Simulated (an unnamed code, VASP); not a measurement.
# BiTeBr: VASP beside the unnamed code, part 2 of 3

Aim: how closely do two programs agree when they are given the same cell, functional and k mesh? The cell is taken from a series of VASP runs on this material, whose earlier steps may have relaxed, scaled or displaced it; both programs get it as it stands.

VASP 6.6.1 and the unnamed code.

So far: Starting point; VASP: zone-centre phonons, PBEsol.

In doubt: the program warns that the response may not be converged on this k-mesh, which bears on dielectric and field responses.

### 2. VASP: zone-centre phonons, PBEsol (continued)

Level of this step: PBEsol; plane waves and PAW (Bi_d, Te, Br) (VASP).

OUTCAR, selected parts (step 2):

```text
ion  position               nearest neighbor table
   1  0.000  0.000  0.006-   2 3.02   2 3.02   2 3.02   3 3.08   3 3.08   3 3.08
   2  0.333  0.667  0.272-   1 3.02   1 3.02   1 3.02
   3  0.667  0.333  0.723-   1 3.08   1 3.08   1 3.08

  LATTYP: Found a hexagonal cell.
 ALAT       =     4.2617042215
 C/A-ratio  =     1.5392083973

 Subroutine GETGRP returns: Found  6 space group operations
 (whereof  6 operations were pure point group operations)

The static configuration has the point symmetry C_3v.

 Found     50 irreducible k-points:

   k-points           NKPTS =     50   k-points in BZ     NKDIM =     50   number of bands    NBANDS=     20

   dimension x,y,z NGX =    30 NGY =   30 NGZ =   48
   dimension x,y,z NGXF=    60 NGYF=   60 NGZF=   96

   ENCUT  =  450.0 eV  33.07 Ry    5.75 a.u.   7.37  7.37 11.35*2*pi/ulx,y,z

   NELECT =      28.0000    total number of electrons

 k-points in reciprocal lattice and weights: Automatic mesh
   0.00000000  0.00000000  0.00000000       0.003
   0.12500000 -0.00000000  0.00000000       0.016
   0.25000000 -0.00000000  0.00000000       0.016
   0.37500000 -0.00000000  0.00000000       0.016
   0.50000000 -0.00000000  0.00000000       0.008
   0.12500000  0.12500000  0.00000000       0.016
   0.25000000  0.12500000  0.00000000       0.031
   0.37500000  0.12500000  0.00000000       0.031
   0.25000000  0.25000000  0.00000000       0.016
[...]
0.25000000  0.25000000  0.50000000       0.016
   0.37500000  0.25000000  0.50000000       0.016

 average (electrostatic) potential at core
       1-106.8482       2 -89.8388       3 -61.4591

  Total        0.0031405      0.0031405      0.0025195     -0.0000000      0.0000000     -0.0000000
  in kB        0.0487680      0.0487680      0.0391248     -0.0000000      0.0000000     -0.0000000
  external PRESSURE =       0.0455536 kB  Pullay stress =       0.0000000 kB

  energy-cutoff  :      450.00
  volume of cell :      103.18
      direct lattice vectors                 reciprocal lattice vectors
     4.261704221  0.000000000  0.000000000     0.234647913  0.135474036  0.000000000
    -2.130852111  3.690744119  0.000000000     0.000000000  0.270948071  0.000000000
     0.000000000  0.000000000  6.559650924     0.000000000  0.000000000  0.152447137

 POSITION                                       TOTAL-FORCE (eV/Angst)
 -----------------------------------------------------------------------------------
      0.00000      0.00000      0.03719        -0.000000     -0.000000     -0.001585
     -0.00000      2.46050      1.78098        -0.000000     -0.000000     -0.000001
      2.13085      1.23025      4.74148         0.000000      0.000000      0.001586
 -----------------------------------------------------------------------------------
    total drift:                               -0.000000     -0.000000     -0.000579

 MACROSCOPIC STATIC DIELECTRIC TENSOR (including local field effects in DFT)
 ------------------------------------------------------
          12.400074    -0.000000    -0.000000
          -0.000000    12.400074    -0.000000
           0.000000    -0.000000     7.335007
 ------------------------------------------------------

 PIEZOELECTRIC TENSOR (including local field effects)  for field in x, y, z        (C/m^2)
          XX          YY          ZZ          XY          YZ          ZX
  --------------------------------------------------------------------------------
  x     0.00000    -0.00000    -0.00000    -0.06563    -0.00000     0.16214
  y    -0.06563     0.06563    -0.00000    -0.00000     0.16214    -0.00000
  z     0.03791     0.03791     0.06918    -0.00000     0.00000     0.00000

 BORN EFFECTIVE CHARGES (including local field effects) (in |e|, cummulative output)
 ---------------------------------------------------------------------------------
 ion    1
    1     4.98401    -0.00000     0.00000
    2    -0.00000     4.98401     0.00000
    3     0.00000     0.00000     1.64511
 ion    2
    1    -2.08888     0.00000    -0.00000
    2     0.00000    -2.08888     0.00000
    3    -0.00000     0.00000     0.12618
 ion    3
    1    -2.89513     0.00000    -0.00000
    2     0.00000    -2.89513     0.00000
    3     0.00000     0.00000    -1.77129

 Eigenvectors and eigenvalues of the dynamical matrix
 ----------------------------------------------------

   1 f  =    4.784442 THz    30.061537 2PiTHz  159.591816 cm-1    19.786854 meV
             X         Y         Z           dx          dy          dz
      0.000000  0.000000  0.037190    -0.000000   -0.000000   -0.674982
     -0.000000  2.460496  1.780984     0.000000    0.000000    0.714498
      2.130852  1.230248  4.741477    -0.000000   -0.000000    0.184098

   2 f  =    3.427923 THz    21.538275 2PiTHz  114.343202 cm-1    14.176744 meV
             X         Y         Z           dx          dy          dz
      0.000000  0.000000  0.037190     0.144694   -0.428617   -0.000000
     -0.000000  2.460496  1.780984    -0.266166    0.788445   -0.000000
      2.130852  1.230248  4.741477     0.102582   -0.303872    0.000000

   3 f  =    3.427923 THz    21.538275 2PiTHz  114.343202 cm-1    14.176744 meV
             X         Y         Z           dx          dy          dz
      0.000000  0.000000  0.037190    -0.428617   -0.144694    0.000000
     -0.000000  2.460496  1.780984     0.788445    0.266166    0.000000
      2.130852  1.230248  4.741477    -0.303872   -0.102582   -0.000000

   4 f  =    3.299495 THz    20.731336 2PiTHz  110.059293 cm-1    13.645607 meV
             X         Y         Z           dx          dy          dz
      0.000000  0.000000  0.037190     0.000000    0.000000    0.212397
     -0.000000  2.460496  1.780984    -0.000000   -0.000000    0.427109
      2.130852  1.230248  4.741477    -0.000000    0.000000   -0.878900

   5 f  =    2.258734 THz    14.192044 2PiTHz   75.343256 cm-1     9.341369 meV
             X         Y         Z           dx          dy          dz
      0.000000  0.000000  0.037190     0.172723   -0.511648    0.000000
     -0.000000  2.460496  1.780984    -0.009787    0.028993    0.000000
      2.130852  1.230248  4.741477    -0.269023    0.796915    0.000000

   6 f  =    2.258734 THz    14.192044 2PiTHz   75.343256 cm-1     9.341369 meV
             X         Y         Z           dx          dy          dz
      0.000000  0.000000  0.037190    -0.511648   -0.172723   -0.000000
     -0.000000  2.460496  1.780984     0.028993    0.009787   -0.000000
      2.130852  1.230248  4.741477     0.796915    0.269023   -0.000000

   7 f/i=    0.006469 THz     0.040646 2PiTHz    0.215782 cm-1     0.026753 meV
             X         Y         Z           dx          dy          dz
      0.000000  0.000000  0.037190    -0.271858   -0.655612   -0.000000
     -0.000000  2.460496  1.780984    -0.212085   -0.511462   -0.000000
      2.130852  1.230248  4.741477    -0.166827   -0.402319   -0.000000

   8 f/i=    0.006469 THz     0.040646 2PiTHz    0.215782 cm-1     0.026753 meV
             X         Y         Z           dx          dy          dz
      0.000000  0.000000  0.037190     0.655612   -0.271858   -0.000000
     -0.000000  2.460496  1.780984     0.511462   -0.212085   -0.000000
      2.130852  1.230248  4.741477     0.402319   -0.166827   -0.000000

   9 f/i=    0.011470 THz     0.072068 2PiTHz    0.382599 cm-1     0.047436 meV
             X         Y         Z           dx          dy          dz
      0.000000  0.000000  0.037190    -0.000000    0.000000   -0.706602
     -0.000000  2.460496  1.780984    -0.000000    0.000000   -0.554140
      2.130852  1.230248  4.741477    -0.000000    0.000000   -0.440048

 MACROSCOPIC STATIC DIELECTRIC TENSOR IONIC CONTRIBUTION
 ------------------------------------------------------
          19.695403    -0.000000     0.000000
          -0.000000    19.695403    -0.000000
           0.000000    -0.000000     1.828204
 ------------------------------------------------------

 ELASTIC MODULI CONTR FROM IONIC RELAXATION (kBar)
 Direction    XX          YY          ZZ          XY          YZ          ZX
 --------------------------------------------------------------------------------
 XX        -266.1231    -84.3161   -280.0867      0.0000    174.1597     -0.0000
 YY         -84.3161   -266.1231   -280.0867      0.0000   -174.1597      0.0000
 ZZ        -280.0867   -280.0867   -447.9439      0.0000     -0.0000     -0.0000
 XY           0.0000      0.0000      0.0000    -90.9035      0.0000    172.6672
 YZ         174.1597   -174.1597     -0.0000      0.0000   -336.8249      0.0000
 ZX          -0.0000      0.0000     -0.0000    172.6672      0.0000   -332.4417
 --------------------------------------------------------------------------------

 PIEZOELECTRIC TENSOR IONIC CONTR  for field in x, y, z        (C/m^2)
          XX          YY          ZZ          XY          YZ          ZX
  --------------------------------------------------------------------------------
  x    -0.00000     0.00000    -0.00000     0.20239     0.00000    -0.10893
  y     0.20239    -0.20239    -0.00000     0.00000    -0.15618     0.00000
  z    -0.34713    -0.34713    -0.54031     0.00000     0.00000    -0.00000
```

The dielectric response converges more slowly with the mesh than energies do, so tensor and charges may still move on a finer one.

Measured cost of the runs behind these results (PBEsol, BiTeBr, 3 atoms, k-mesh 8×8×6), on shared hosts:

| program | run | cutoff | hardware | wall time |
| --- | --- | --- | --- | --- |
| VASP | DFPT phonons and dielectric response | 450 eV | 4 MPI ranks of AMD EPYC 7R43 (Zen 3) | not given |
| unnamed code | DFPT phonons | 420 eV | 4 threads of AMD EPYC 7B13 (Zen 3) | 91 s |

[end of part 2 of 3]

[Lines on the potential files, build, host, timing and source positions are cut from VASP's logs without a mark.]

[Logs are printed without paths, hosts, clocks, repeated set-up lines and the standing remarks that a program may print on its own settings, such as how far it seeks lower states.]

[Hosts, paths, dates, database ids (printed as entryN), source tags and the programs' standing remarks are cut or masked in the printed files.]
